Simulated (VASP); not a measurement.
# Na16HF16 (a cell with a defect) in VASP: single point with PBE

Aim: the single point of Na16HF16 (a cell with a defect) with PBE.

All numbers are computed with VASP 6.6.1; they aren't measurements. Logs are shortened: lines on timing, memory, paths and dates and some standing lists are left out, and cuts for length are marked.

## Step 1: The cell of the first run

The cell holds a defect, 33 atoms: a = 8.037 Å, b = 8.037 Å, c = 8.037 Å, α = 109.47°, β = 109.47°, γ = 109.47°.

## Step 2: Single point, PBE

The input, INCAR:

```
SYSTEM = Na16HF16
ALGO = Normal ; EDIFF = 1E-6
ENCUT = 520 ; GGA = PE
ISIF = 2 ; ISMEAR = -1
LASPH = .TRUE. ; LCHARG = .FALSE.
LREAL = Auto ; LWAVE = .FALSE.
NBANDS = 134 ; NELECT = 224.0
NELM = 100 ; PREC = Accurate
SIGMA = 0.01
```

The input, KPOINTS:

```
k-points
0
G
  2 2 2
  0 0 0
```

The input, POSCAR:

```
Na16HF16
1.0
   -4.6400000000      4.6400000000      4.6400000000
    4.6400000000     -4.6400000000      4.6400000000
    4.6400000000      4.6400000000     -4.6400000000
H F Na
1 16 16
Direct
    0.3750000000      0.5000000000      0.1250000000
    0.4632926633      0.6765853265      0.2132926633
    0.2867073367      0.3234146735      0.0367073367
    0.4965487539      0.0000000000      0.0034512461
    0.4990258900      0.2399469164      0.7409210263
    0.7499984776      0.5000000000      0.2462472031
    0.4962472031      0.5000000000      0.4999984776
    0.7590789737      0.7600530836      0.0009741100
    0.7534512461      0.0000000000      0.7465487539
   -0.0090789737      0.2399469164      0.2490258900
    0.7472191294      0.2444382589      0.4972191294
    0.0000015224      0.5000000000      0.0037527969
    0.0027808706      0.7555617411      0.7527808706
    0.2534512461      0.0000000000      0.2465487539
   -0.0034512461      0.0000000000      0.5034512461
    0.2537527969      0.5000000000      0.7500015224
    0.2509741100      0.7600530836      0.5090789737
   -0.0044694555      0.2540691143      0.7455305445
   -0.0036891321      0.5000000000      0.5036891321
    0.0030949210      0.7561898420      0.2530949210
    0.2509637307     -0.0006917157      0.7483445536
   -0.0016554464     -0.0006917157      0.0009637307
    0.2469050790      0.2438101580      0.4969050790
    0.2194882375      0.5000000000      0.2805117625
    0.5030949210      0.7561898420      0.7530949210
    0.2414614302      0.7459308857     -0.0085385698
    0.4990362693      0.0006917157      0.5016554464
    0.5085385698      0.2540691143      0.2585385698
    0.7536891321      0.5000000000      0.7463108679
    0.5305117625      0.5000000000     -0.0305117625
    0.7544694555      0.7459308857      0.5044694555
    0.7516554464      0.0006917157      0.2490362693
    0.7469050790      0.2438101580     -0.0030949210
```

Potentials or basis: VASP PAW PBE potentials, release 64 (H, F, Na_pv).

Started as:

```console
$ cat potpaw_PBE.64/H/POTCAR potpaw_PBE.64/F/POTCAR potpaw_PBE.64/Na_pv/POTCAR > POTCAR
$ mpirun -np 1 vasp_std > vasp.out
```

OUTCAR:

```text
SYSTEM = Na16HF16
   EDIFF = 1E-6
   ENCUT = 520
   GGA = PE
   ISIF = 2
   ISMEAR = -1
   LASPH = .TRUE.
   LREAL = Auto
   NELECT = 224.0
   NELM = 100
   PREC = Accurate

 ion  position               nearest neighbor table
   1  0.375  0.500  0.125-   2 1.16   3 1.16
   2  0.463  0.677  0.213-   1 1.16  24 2.35  30 2.35
   3  0.287  0.323  0.037-   1 1.16  24 2.35  30 2.35
   4  0.497  0.000  0.003-  26 2.31  28 2.31  21 2.32  32 2.32  25 2.32  33 2.32
   5  0.499  0.240  0.741-  30 2.14  27 2.22  21 2.30  23 2.32  33 2.32
   6  0.750  0.500  0.246-  28 2.32  31 2.32  20 2.33  33 2.33  30 2.33  19 2.34
   7  0.496  0.500  0.500-  28 2.32  31 2.32  23 2.33  25 2.33  24 2.33  29 2.34
   8  0.759  0.760  0.001-  30 2.14  22 2.22  32 2.30  20 2.32  25 2.32
   9  0.753  0.000  0.747-  18 2.31  31 2.31  27 2.32  22 2.32  25 2.32  33 2.32
  10  0.991  0.240  0.249-  24 2.14  32 2.22  22 2.30  33 2.32  23 2.32
  11  0.747  0.244  0.497-  28 2.26  18 2.26  32 2.30  27 2.30  29 2.31  19 2.31
  12  0.000  0.500  0.004-  18 2.32  26 2.32  20 2.33  33 2.33  24 2.33  29 2.34
  13  0.003  0.756  0.753-  26 2.26  31 2.26  22 2.30  21 2.30  29 2.31  19 2.31
  14  0.253  0.000  0.247-  26 2.31  28 2.31  27 2.32  22 2.32  23 2.32  20 2.32
  15  0.997  0.000  0.503-  18 2.31  31 2.31  21 2.32  32 2.32  20 2.32  23 2.32
  16  0.254  0.500  0.750-  18 2.32  26 2.32  25 2.33  23 2.33  30 2.33  19 2.34
  17  0.251  0.760  0.509-  24 2.14  21 2.22  27 2.30  25 2.32  20 2.32
  18  0.996  0.254  0.746-  11 2.26   9 2.31  15 2.31  12 2.32  16 2.32
  19  0.996  0.500  0.504-  11 2.31  13 2.31   6 2.34  16 2.34
  20  0.003  0.756  0.253-   8 2.32  17 2.32  15 2.32  14 2.32  12 2.33   6 2.33
  21  0.251  0.999  0.748-  17 2.22   5 2.30  13 2.30   4 2.32  15 2.32
  22  0.998  0.999  0.001-   8 2.22  10 2.30  13 2.30  14 2.32   9 2.32
  23  0.247  0.244  0.497-   5 2.32  10 2.32  14 2.32  15 2.32   7 2.33  16 2.33
  24  0.219  0.500  0.281-  10 2.14  17 2.14  12 2.33   7 2.33   2 2.35   3 2.35
  25  0.503  0.756  0.753-  17 2.32   8 2.32   9 2.32   4 2.32  16 2.33   7 2.33
  26  0.241  0.746  0.991-  13 2.26   4 2.31  14 2.31  12 2.32  16 2.32
  27  0.499  0.001  0.502-   5 2.22  17 2.30  11 2.30  14 2.32   9 2.32
  28  0.509  0.254  0.259-  11 2.26   4 2.31  14 2.31   6 2.32   7 2.32
  29  0.754  0.500  0.746-  11 2.31  13 2.31  12 2.34   7 2.34
  30  0.531  0.500  0.969-   5 2.14   8 2.14   6 2.33  16 2.33   2 2.35   3 2.35
  31  0.754  0.746  0.504-  13 2.26   9 2.31  15 2.31   7 2.32   6 2.32
  32  0.752  0.001  0.249-  10 2.22   8 2.30  11 2.30   4 2.32  15 2.32
  33  0.747  0.244  0.997-  10 2.32   5 2.32   9 2.32   4 2.32   6 2.33  12 2.33

  LATTYP: Found a body centered cubic cell.
 ALAT       =     9.2800000000

  Lattice vectors:

 A1 = (  -4.6400000000,   4.6400000000,   4.6400000000)
 A2 = (   4.6400000000,  -4.6400000000,   4.6400000000)
 A3 = (   4.6400000000,   4.6400000000,  -4.6400000000)

Analysis of symmetry for initial positions (statically):
=====================================================================
 Subroutine PRICEL returns:
 Original cell was already a primitive cell.

 Routine SETGRP: Setting up the symmetry group for a
 body centered cubic supercell.

 Subroutine GETGRP returns: Found  8 space group operations
 (whereof  2 operations were pure point group operations)
 out of a pool of 48 trial point group operations.

The static configuration has the point symmetry C_1h.
 The point group associated with its full space group is D_2h.

Analysis of symmetry for dynamics (positions and initial velocities):
=====================================================================
 Subroutine PRICEL returns:
 Original cell was already a primitive cell.

 Routine SETGRP: Setting up the symmetry group for a
 body centered cubic supercell.

 Subroutine GETGRP returns: Found  8 space group operations
 (whereof  2 operations were pure point group operations)
 out of a pool of 48 trial point group operations.

The dynamic configuration has the point symmetry C_1h.
 The point group associated with its full space group is D_2h.

 Subroutine INISYM returns: Found  8 space group operations
 (whereof  2 operations are pure point group operations),
 and found     1 'primitive' translations

----------------------------------------------------------------------------------------

                                     Primitive cell

  volume of cell :     399.5894

[... 78 lines left out ...]

----------------------------------------------------------------------------------------

 KPOINTS: k-points

Automatic generation of k-mesh.
 Grid dimensions read from file:
 generate k-points for:    2    2    2

 Generating k-lattice:

  Cartesian coordinates                     Fractional coordinates (reciprocal lattice)
     0.000000000  0.053879310  0.053879310     0.500000000  0.000000000  0.000000000
     0.053879310  0.000000000  0.053879310     0.000000000  0.500000000  0.000000000
     0.053879310  0.053879310  0.000000000     0.000000000  0.000000000  0.500000000

  Length of vectors
     0.076196851  0.076196851  0.076196851

  Shift w.r.t. Gamma in fractional coordinates (k-lattice)
     0.000000000  0.000000000  0.000000000

 Subroutine IBZKPT returns following result:
 ===========================================

 Found      5 irreducible k-points:

 Following reciprocal coordinates:
            Coordinates               Weight
  0.000000  0.000000  0.000000      1.000000
  0.500000  0.000000  0.000000      4.000000
  0.000000  0.500000  0.000000      1.000000
  0.500000  0.000000  0.500000      1.000000
  0.500000  0.500000  0.500000      1.000000
   k-points           NKPTS =      5   k-points in BZ     NKDIM =      5   number of bands    NBANDS=    134
   number of dos      NEDOS =    301   number of ions     NIONS =     33
   total plane-waves  NPLWV = 216000
   dimension x,y,z NGX =    60 NGY =   60 NGZ =   60
   dimension x,y,z NGXF=   120 NGYF=  120 NGZF=  120
   ions per type =               1  16  16
   NGX,Y,Z   is equivalent  to a cutoff of  12.41, 12.41, 12.41 a.u.
   NGXF,Y,Z  is equivalent  to a cutoff of  24.82, 24.82, 24.82 a.u.
 SYSTEM =  Na16HF16
   PREC   = accura    normal or accurate (medium, high low for compatibility)
   ISTART =      0    job   : 0-new  1-cont  2-samecut
   ICHARG =      2    charge: 1-file 2-atom 10-const
   ISPIN  =      1    spin polarized calculation?
   LNONCOLLINEAR =      F non collinear calculations
   LSORBIT =      F    spin-orbit coupling
   LASPH  =      T    aspherical Exc in radial PAW
   ENCUT  =  520.0 eV  38.22 Ry    6.18 a.u.  14.94 14.94 14.94*2*pi/ulx,y,z
   NELM   =    100;   NELMIN=  2; NELMDL= -5     # of ELM steps
   EDIFF  = 0.1E-05   stopping-criterion for ELM
   LREAL  =      T    real-space projection
   EDIFFG = 0.1E-04   stopping-criterion for IOM
   NSW    =      0    number of steps for IOM
   IBRION =     -1    ionic relax: 0-MD 1-quasi-New 2-CG
   NFREE  =      0    steps in history (QN), initial steepest desc. (CG)
   ISIF   =      2    stress and relaxation
   ISYM   =      2    0-nonsym 1-usesym 2-fastsym
   POTIM  = 0.5000    time-step for ionic-motion
   TEBEG  =    0.0;   TEEND  =   0.0 temperature during run
   PSTRESS=    0.0 pullay stress
   NELECT =     224.0000    total number of electrons
   NUPDOWN=      -1.0000    fix difference up-down
   EMIN   =  10.00;   EMAX   =-10.00  energy-range for DOS
   EFERMI =   0.00;   METHOD = LEGACY
   ISMEAR =    -1;   SIGMA  =   0.01  broadening in eV -4-tet -1-fermi 0-gaus
   EFERMI_NEDOS =   21; number of points for ismear=-14 and -15
   IALGO  =     38    algorithm
   IMIX   =      4    mixing-type and parameters
     AMIX     =   0.40;   BMIX     =  1.00
     AMIX_MAG =   1.60;   BMIX_MAG =  1.00
  volume/ion in A,a.u.               =      12.11        81.71
  Fermi-wavevector in a.u.,A,eV,Ry     =   1.349852  2.550851 24.791186  1.822101
  Thomas-Fermi vector in A             =   2.477405
   LORBIT       =      0    0 simple, 1 ext, 2 COOP (PROOUT), +10 PAW based schemes
   GGA     = PE    functional components
   LHFCALC =     F    Hartree Fock is set to
   AEXX    =    0.0000 exact exchange contribution
   IVDW    =     0    specifies the selected vdW correction
   LEPSILON=     F    determine dielectric tensor
   LRPA    =     F    only Hartree local field effects (RPA)
 non-spin polarized calculation
  energy-cutoff  :      520.00
  volume of cell :      399.59
 maximum number of plane-waves:     10798
 NGX is ok and might be reduce to    60
   NGX = 29   NGY = 29   NGZ = 29

 number of electron     224.0000015 magnetization

 Free energy of the ion-electron system (eV)
  ---------------------------------------------------
  ext. energy  EPLUGINS =         0.00000000
  ---------------------------------------------------
  free energy    TOTEN  =      -140.67012012 eV

  energy without entropy =     -140.67012012  energy(sigma->0) =     -140.67012012

 E-fermi :  -1.6673     XC(G=0):  -9.1081

 val. band max:       -1.9441109355   @ k =   0.0000   0.0000   0.0000
 cond. band min:       4.1173608996   @ k =   0.0000   0.0000   0.0000
 fundamental gap:      6.0614718351
 Fermi energy:        -1.6673214487

 k-point     1 :       0.0000    0.0000    0.0000
  band No.  band energies     occupation
      1     -24.2470      2.00000
      2     -23.0989      2.00000
      3     -21.8182      2.00000
      4     -21.7593      2.00000
      5     -21.7592      2.00000
      6     -21.7367      2.00000
[... 624 lines left out ...]
    123      10.0146      0.00000
    124      10.1092      0.00000
 [bands above 124 left out]

------------------------ aborting loop because EDIFF is reached ----------------------------------------

  FORCE on cell =-STRESS in cart. coord.  units (eV):
  Direction    XX          YY          ZZ          XY          YZ          ZX
  --------------------------------------------------------------------------------------
  -------------------------------------------------------------------------------------
  Total        2.9705713      0.4284630      2.9705713      0.0000000      0.0000000     -2.4277969
  in kB       11.9106820      1.7179479     11.9106820      0.0000000      0.0000000     -9.7343960
  external PRESSURE =       8.5131040 kB  Pullay stress =       0.0000000 kB

 VOLUME and BASIS-vectors are now :
 -----------------------------------------------------------------------------
  energy-cutoff  :      520.00
  volume of cell :      399.59
      direct lattice vectors                 reciprocal lattice vectors
    -4.640000000  4.640000000  4.640000000     0.000000000  0.107758621  0.107758621
     4.640000000 -4.640000000  4.640000000     0.107758621  0.000000000  0.107758621
     4.640000000  4.640000000 -4.640000000     0.107758621  0.107758621  0.000000000

 POSITION                                       TOTAL-FORCE (eV/Angst)
 -----------------------------------------------------------------------------------
      1.16000     -0.00000      3.48000        -0.000000     -0.000000      0.000000
      1.97936      0.00000      4.29936         0.041973     -0.000000      0.041973
      0.34064     -0.00000      2.66064        -0.041973      0.000000     -0.041973
     -2.28797      2.32000      2.28797         0.025829     -0.000000     -0.025829
      2.23575      4.64000     -0.00904         0.019617     -0.000000      0.008020
     -0.01741      2.30258      4.65741        -0.006222     -0.018759      0.006222
[... 25 lines left out ...]
     -2.32894      4.64000      2.33536         0.001316     -0.000000      0.023738
      2.29128      6.96000     -0.02872        -0.001559     -0.000000     -0.001559
 -----------------------------------------------------------------------------------
    total drift:                               -0.000000      0.000000     -0.000000

  FREE ENERGIE OF THE ION-ELECTRON SYSTEM (eV)
  ---------------------------------------------------
  free  energy   TOTEN  =      -140.6701201212 eV

  energy  without entropy=     -140.6701201212  energy(sigma->0) =     -140.67012012
```

Run time: 7.8 min. Hardware: 1 thread of Intel Xeon Platinum 8488C (Sapphire Rapids), shared host; peak memory 0.56 GiB.

Results:

- Free energy: -140.6701 eV
- Largest force: 0.059 eV/Å

Forces in eV/Å, atoms in the order of the input:
```
H    0.000  0.000  0.000
F    0.042  0.000  0.042
F   -0.042  0.000 -0.042
F    0.026  0.000 -0.026
F    0.020  0.000  0.008
F   -0.006 -0.019  0.006
F    0.006 -0.019 -0.006
F   -0.008  0.000 -0.020
F   -0.026  0.000  0.026
F    0.008  0.000  0.020
F   -0.024  0.000 -0.024
F    0.006  0.019 -0.006
F    0.024  0.000  0.024
F   -0.026  0.000  0.026
F    0.026  0.000 -0.026
F   -0.006  0.019  0.006
F   -0.020  0.000 -0.008
Na   0.001 -0.009  0.001
Na  -0.001  0.000  0.001
Na   0.002  0.000  0.002
Na  -0.024  0.000 -0.001
Na  -0.001  0.000 -0.024
Na  -0.002  0.000 -0.002
Na   0.024  0.000 -0.024
Na   0.002  0.000  0.002
Na  -0.001 -0.009 -0.001
Na   0.024  0.000  0.001
Na   0.001  0.009  0.001
Na   0.001  0.000 -0.001
Na  -0.024  0.000  0.024
Na  -0.001  0.009 -0.001
Na   0.001  0.000  0.024
Na  -0.002  0.000 -0.002
```

Caveat: the k points lie up to 0.48 Å⁻¹ apart; the cell carries a net charge on a neutralising background, which shifts energy and pressure; the cell is charged against a uniform background, so pressure and absolute levels hang on convention.
